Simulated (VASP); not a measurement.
# ZrV2 (Fd-3m) in VASP: further runs

Runs on ZrV2. Level: PBEsol. Tasks: single point.

All numbers are computed with VASP 6.6.1; they aren't measurements. Logs are shortened: lines on timing, memory, paths and dates and some standing lists are left out, and cuts for length are marked.

**1. The cell of the first run**

It takes space group Fd-3m (No. 227, cubic). The conventional cell has a = 7.430 Å, b = 7.430 Å, c = 7.430 Å, α = 90.00°, β = 90.00°, γ = 90.00°. Within 3.5 Å of V (site symmetry -3m) lie 6 V at 2.63 Å and 6 Zr at 3.08 Å. Within 4.1 Å of Zr (site symmetry -43m) lie 12 V at 3.08 Å and 4 Zr at 3.22 Å.

**2. Single point, PBEsol, collinear spin, ferromagnetic start**

The input, INCAR:

```
SYSTEM = ZrV2
PREC = Accurate ; ENCUT = 520
EDIFF = 1E-6 ; ISMEAR = -1
SIGMA = 0.1 ; LREAL = .FALSE.
LASPH = .TRUE. ; NELM = 150
ALGO = Normal ; ISIF = 2
LWAVE = .FALSE. ; LCHARG = .FALSE.
ISPIN = 2 ; MAGMOM = 0.45 0.45 0.45 0.45 0 0
LORBIT = 11 ; NUPDOWN = 1.8
LMAXMIX = 4 ; GGA = PS
NBANDS = 51
```

The input, KPOINTS:

```
regular mesh
0
G
  6 6 6
  0 0 0
```

The input, POSCAR:

```
ZrV2
1.0
    0.0000000000      3.7150000000      3.7150000000
    3.7150000000      0.0000000000      3.7150000000
    3.7150000000      3.7150000000      0.0000000000
V Zr
4 2
Direct
    0.1250000000      0.1250000000      0.1250000000
    0.6250000000      0.1250000000      0.1250000000
    0.1250000000      0.1250000000      0.6250000000
    0.1250000000      0.6250000000      0.1250000000
    0.5000000000      0.5000000000      0.5000000000
    0.7500000000      0.7500000000      0.7500000000
```

Potentials or basis: VASP PAW PBE potentials, release 64 (V_sv, Zr_sv).

Run with:

```sh
cat potpaw_PBE.64/V_sv/POTCAR potpaw_PBE.64/Zr_sv/POTCAR > POTCAR
mpirun -np 1 vasp_std > vasp.out
```

OUTCAR:

```text
SYSTEM = ZrV2
   PREC = Accurate
   ENCUT = 520
   EDIFF = 1E-6
   ISMEAR = -1
   LREAL = .FALSE.
   LASPH = .TRUE.
   NELM = 150
   ISIF = 2
   ISPIN = 2
   LORBIT = 11
   NUPDOWN = 1.8
   GGA = PS

 ion  position               nearest neighbor table
   1  0.125  0.125  0.125-   2 2.63   3 2.63   4 2.63   3 2.63   4 2.63   2 2.63   6 3.08   5 3.08
                             6 3.08   5 3.08   6 3.08   5 3.08
   2  0.625  0.125  0.125-   1 2.63   3 2.63   4 2.63   1 2.63   3 2.63   4 2.63   5 3.08   6 3.08
                             5 3.08   5 3.08   6 3.08   6 3.08
   3  0.125  0.125  0.625-   1 2.63   1 2.63   2 2.63   4 2.63   4 2.63   2 2.63   6 3.08   5 3.08
                             6 3.08   5 3.08   6 3.08   5 3.08
   4  0.125  0.625  0.125-   1 2.63   3 2.63   1 2.63   2 2.63   3 2.63   2 2.63   5 3.08   6 3.08
                             5 3.08   6 3.08   6 3.08   5 3.08
   5  0.500  0.500  0.500-   1 3.08   3 3.08   4 3.08   1 3.08   2 3.08   3 3.08   1 3.08   2 3.08
                             4 3.08   2 3.08   3 3.08   4 3.08   6 3.22   6 3.22   6 3.22   6 3.22
   6  0.750  0.750  0.750-   2 3.08   3 3.08   4 3.08   1 3.08   2 3.08   4 3.08   1 3.08   2 3.08
                             3 3.08   1 3.08   3 3.08   4 3.08   5 3.22   5 3.22   5 3.22   5 3.22

  LATTYP: Found a face centered cubic cell.
 ALAT       =     7.4300000000

  Lattice vectors:

 A1 = (   0.0000000000,   3.7150000000,   3.7150000000)
 A2 = (   3.7150000000,   0.0000000000,   3.7150000000)
 A3 = (   3.7150000000,   3.7150000000,   0.0000000000)

Analysis of symmetry for initial positions (statically):
=====================================================================
 Subroutine PRICEL returns:
 Original cell was already a primitive cell.

 Routine SETGRP: Setting up the symmetry group for a
 face centered cubic supercell.

 Subroutine GETGRP returns: Found 48 space group operations
 (whereof 24 operations were pure point group operations)
 out of a pool of 48 trial point group operations.

The static configuration has the point symmetry T_d .
 The point group associated with its full space group is O_h .

Analysis of symmetry for dynamics (positions and initial velocities):
=====================================================================
 Subroutine PRICEL returns:
 Original cell was already a primitive cell.

 Routine SETGRP: Setting up the symmetry group for a
 face centered cubic supercell.

 Subroutine GETGRP returns: Found 48 space group operations
 (whereof 24 operations were pure point group operations)
 out of a pool of 48 trial point group operations.

The dynamic configuration has the point symmetry T_d .
 The point group associated with its full space group is O_h .

Analysis of structural, dynamic, and magnetic symmetry:
[... 151 lines left out ...]
  ---------------------------------------------------
  ext. energy  EPLUGINS =         0.00000000
  ---------------------------------------------------
  free energy    TOTEN  =       -56.40846942 eV

  energy without entropy =      -56.01103078  energy(sigma->0) =      -56.20975010

 E-fermi :   8.6693     XC(G=0): -12.1103

 val. band max:        8.7259302159   @ k =  -0.3333   0.1667   0.0000
 cond. band min:       8.6744505410   @ k =  -0.3333   0.3333   0.0000
 fundamental gap:     -0.0514796749
 Fermi energy:         8.7330304262

 spin component 1

 k-point     1 :       0.0000    0.0000    0.0000
  band No.  band energies     occupation
      1     -54.7865      1.00000
      2     -54.6367      1.00000
      3     -54.6367      1.00000
      4     -54.6367      1.00000
      5     -39.2186      1.00000
      6     -39.1278      1.00000
[... 837 lines left out ...]
     49      11.4968      0.00000
     50      11.4968      0.00000
 Fermi energy:         8.6692974494

 spin component 2

 k-point     1 :       0.0000    0.0000    0.0000
  band No.  band energies     occupation
      1     -54.5470      1.00000
      2     -54.3974      1.00000
      3     -54.3974      1.00000
      4     -54.3974      1.00000
      5     -39.1726      1.00000
      6     -39.0823      1.00000
[... 837 lines left out ...]
     49      11.6836      0.00000
     50      11.6836      0.00000
 [bands above 50 left out]

------------------------ aborting loop because EDIFF is reached ----------------------------------------

  FORCE on cell =-STRESS in cart. coord.  units (eV):
  Direction    XX          YY          ZZ          XY          YZ          ZX
  --------------------------------------------------------------------------------------
  -------------------------------------------------------------------------------------
  Total       -5.1890889     -5.1890889     -5.1890889     -0.0000000     -0.0000000      0.0000000
  in kB      -81.0765470    -81.0765470    -81.0765470     -0.0000000     -0.0000000      0.0000000
  external PRESSURE =     -81.0765470 kB  Pullay stress =       0.0000000 kB

 VOLUME and BASIS-vectors are now :
 -----------------------------------------------------------------------------
  energy-cutoff  :      520.00
  volume of cell :      102.54
      direct lattice vectors                 reciprocal lattice vectors
     0.000000000  3.715000000  3.715000000    -0.134589502  0.134589502  0.134589502
     3.715000000  0.000000000  3.715000000     0.134589502 -0.134589502  0.134589502
     3.715000000  3.715000000  0.000000000     0.134589502  0.134589502 -0.134589502

 POSITION                                       TOTAL-FORCE (eV/Angst)
 -----------------------------------------------------------------------------------
      0.92875      0.92875      0.92875        -0.000000      0.000000      0.000000
      0.92875      2.78625      2.78625        -0.000000      0.000000      0.000000
      2.78625      2.78625      0.92875        -0.000000      0.000000      0.000000
      2.78625      0.92875      2.78625        -0.000000      0.000000      0.000000
      3.71500      3.71500      3.71500         0.000000     -0.000000     -0.000000
      5.57250      5.57250      5.57250        -0.000000      0.000000      0.000000
 -----------------------------------------------------------------------------------
    total drift:                                0.000000     -0.000000      0.000000

  FREE ENERGIE OF THE ION-ELECTRON SYSTEM (eV)
  ---------------------------------------------------
  free  energy   TOTEN  =       -56.4084694216 eV

  energy  without entropy=      -56.0110307784  energy(sigma->0) =      -56.20975010

 total charge

# of ion       s       p       d       tot
------------------------------------------
    1        2.347   6.182   3.056  11.586
    2        2.347   6.182   3.056  11.586
    3        2.347   6.182   3.056  11.586
    4        2.347   6.182   3.056  11.586
    5        2.219   5.974   1.608   9.802
    6        2.219   5.974   1.608   9.802
--------------------------------------------------
tot         13.828  36.679  15.442  65.949

 magnetization (x)

# of ion       s       p       d       tot
------------------------------------------
    1        0.005   0.028   0.245   0.278
    2        0.005   0.028   0.245   0.278
    3        0.005   0.028   0.245   0.278
    4        0.005   0.028   0.245   0.278
    5        0.000   0.017   0.055   0.071
    6        0.000   0.017   0.055   0.071
--------------------------------------------------
tot          0.022   0.146   1.088   1.256
```

stdout:

```text
POSCAR found type information on POSCAR V Zr
 POSCAR found :  2 types and       6 ions
 scaLAPACK will be used
 -----------------------------------------------------------------------------
|                                                                             |
|                                                                             |
|     You enforced a specific xc type in the INCAR file but a different       |
|     I HOPE YOU KNOW WHAT YOU ARE DOING!                                     |
|                                                                             |
 -----------------------------------------------------------------------------

 LDA part: xc-table for (Slater+PW92), standard interpolation
 POSCAR, INCAR and KPOINTS ok, starting setup
 FFT: planning ... GRIDC
 FFT: planning ... GRID_SOFT
 FFT: planning ... GRID
 WAVECAR not read
 entering main loop
```

It took 1.9 min on 1 thread of Intel Xeon 6975P-C (Granite Rapids), shared host; peak memory 0.35 GiB.

What came out:

```yaml
Free_energy: -56.4085 eV
Pressure: -8.1 GPa
Net_moment: 1.80 μB per cell
Site_moments: V +0.28; Zr +0.07 μB
Valence_electrons_inside_the_program's_atomic_spheres: V 11.59; Zr 9.80
```

Caveat: the cell stands under tension; the PAW data sets were made with another functional, which shifts forces and pressure a little; the total moment is fixed, so each spin has its own Fermi level.

**3. Single point, PBEsol, collinear spin, ferromagnetic start**

The input, INCAR:

```
SYSTEM = ZrV2
PREC = Accurate
ENCUT = 520
EDIFF = 1E-6
ISMEAR = -1
SIGMA = 0.1
LREAL = .False.
LASPH = .True.
NELM = 150
ALGO = Normal
ISIF = 2
LWAVE = .False.
LCHARG = .False.
ISPIN = 2
MAGMOM = 0.75 0.75 0.75 0.75 0 0
LORBIT = 11
NUPDOWN = 3.0
LMAXMIX = 4
GGA = PS
NBANDS = 51
```

The input, KPOINTS:

```
Automatic mesh
0
Gamma
  6 6 6
  0 0 0
```

POSCAR is that of step 2.

Potentials or basis: VASP PAW PBE potentials, release 64 (V_sv, Zr_sv).

Run with:

```sh
cat potpaw_PBE.64/V_sv/POTCAR potpaw_PBE.64/Zr_sv/POTCAR > POTCAR
mpirun -np 1 vasp_std > vasp.out
```

Run time: 2.2 min. Hardware: 1 thread of Intel Xeon 6975P-C (Granite Rapids), shared host; peak memory 0.35 GiB.

It converged, with:

- Free energy: -56.3439 eV
- Pressure: -7.4 GPa
- Net moment: 3.00 μB per cell
- Site moments: V +0.46; Zr +0.13 μB
- Valence electrons inside the program's atomic spheres: V 11.58; Zr 9.80

Caveat: the cell stands under tension; the PAW data sets were made with another functional, which shifts forces and pressure a little; the total moment is fixed, so each spin has its own Fermi level.

**4. Single point, PBEsol, collinear spin, ferromagnetic start**

The input, INCAR:

```
SYSTEM = ZrV2
  PREC = Accurate
  ENCUT = 520
  EDIFF = 1E-6
  ISMEAR = -1
  SIGMA = 0.1
  LREAL = .FALSE.
  LASPH = .TRUE.
  NELM = 150
  ALGO = Normal
  ISIF = 2
  LWAVE = .FALSE.
  LCHARG = .TRUE.
  ISPIN = 2
  MAGMOM = 1.05 1.05 1.05 1.05 0 0
  LORBIT = 11
  NUPDOWN = 4.2
  LMAXMIX = 4
  GGA = PS
  LELF = .TRUE.
  LVHAR = .TRUE.
  NBANDS = 51
```

The input, KPOINTS:

```
regular mesh
0
G
  6 6 6
  0 0 0
```

POSCAR is that of step 3.

Run with:

```sh
cat potpaw_PBE.64/V_sv/POTCAR potpaw_PBE.64/Zr_sv/POTCAR > POTCAR
mpirun -np 1 vasp_std > vasp.out
```

Wall time 2.4 min (1 thread of Intel Xeon 6975P-C (Granite Rapids), shared host); peak memory 0.35 GiB.

The run converged. Its results:

| Item | Value |
| --- | --- |
| Free energy | -56.1672 eV |
| Pressure | -6.3 GPa |
| Net moment | 4.20 μB per cell |
| Site moments | V +0.67; Zr +0.16 μB |
| Valence electrons inside the program's atomic spheres | V 11.58; Zr 9.80 |

Caveat: the cell stands under tension; the PAW data sets were made with another functional, which shifts forces and pressure a little; the total moment is fixed, so each spin has its own Fermi level.

**5. Summary**

| fixed moment (μB) | pressure (GPa) | moment (μB) |
| --- | --- | --- |
| 1.8 | -8.1 | 1.80 |
| 3.0 | -7.4 | 3.00 |
| 4.2 | -6.3 | 4.20 |

Alike in all rows: task single point; level PBEsol; potentials or basis VASP PAW PBE potentials, release 64 (V_sv, Zr_sv); spin collinear, ferromagnetic start; cell as given; k mesh 6 × 6 × 6; cutoff (eV) 520; smearing fermi-dirac 0.1 eV.

Caveats: the cell stands under tension; the PAW data sets were made with another functional, which shifts forces and pressure a little; the total moment is fixed, so each spin has its own Fermi level.

Total energies depend on the potentials used, so only differences within one code and one set of settings carry meaning.
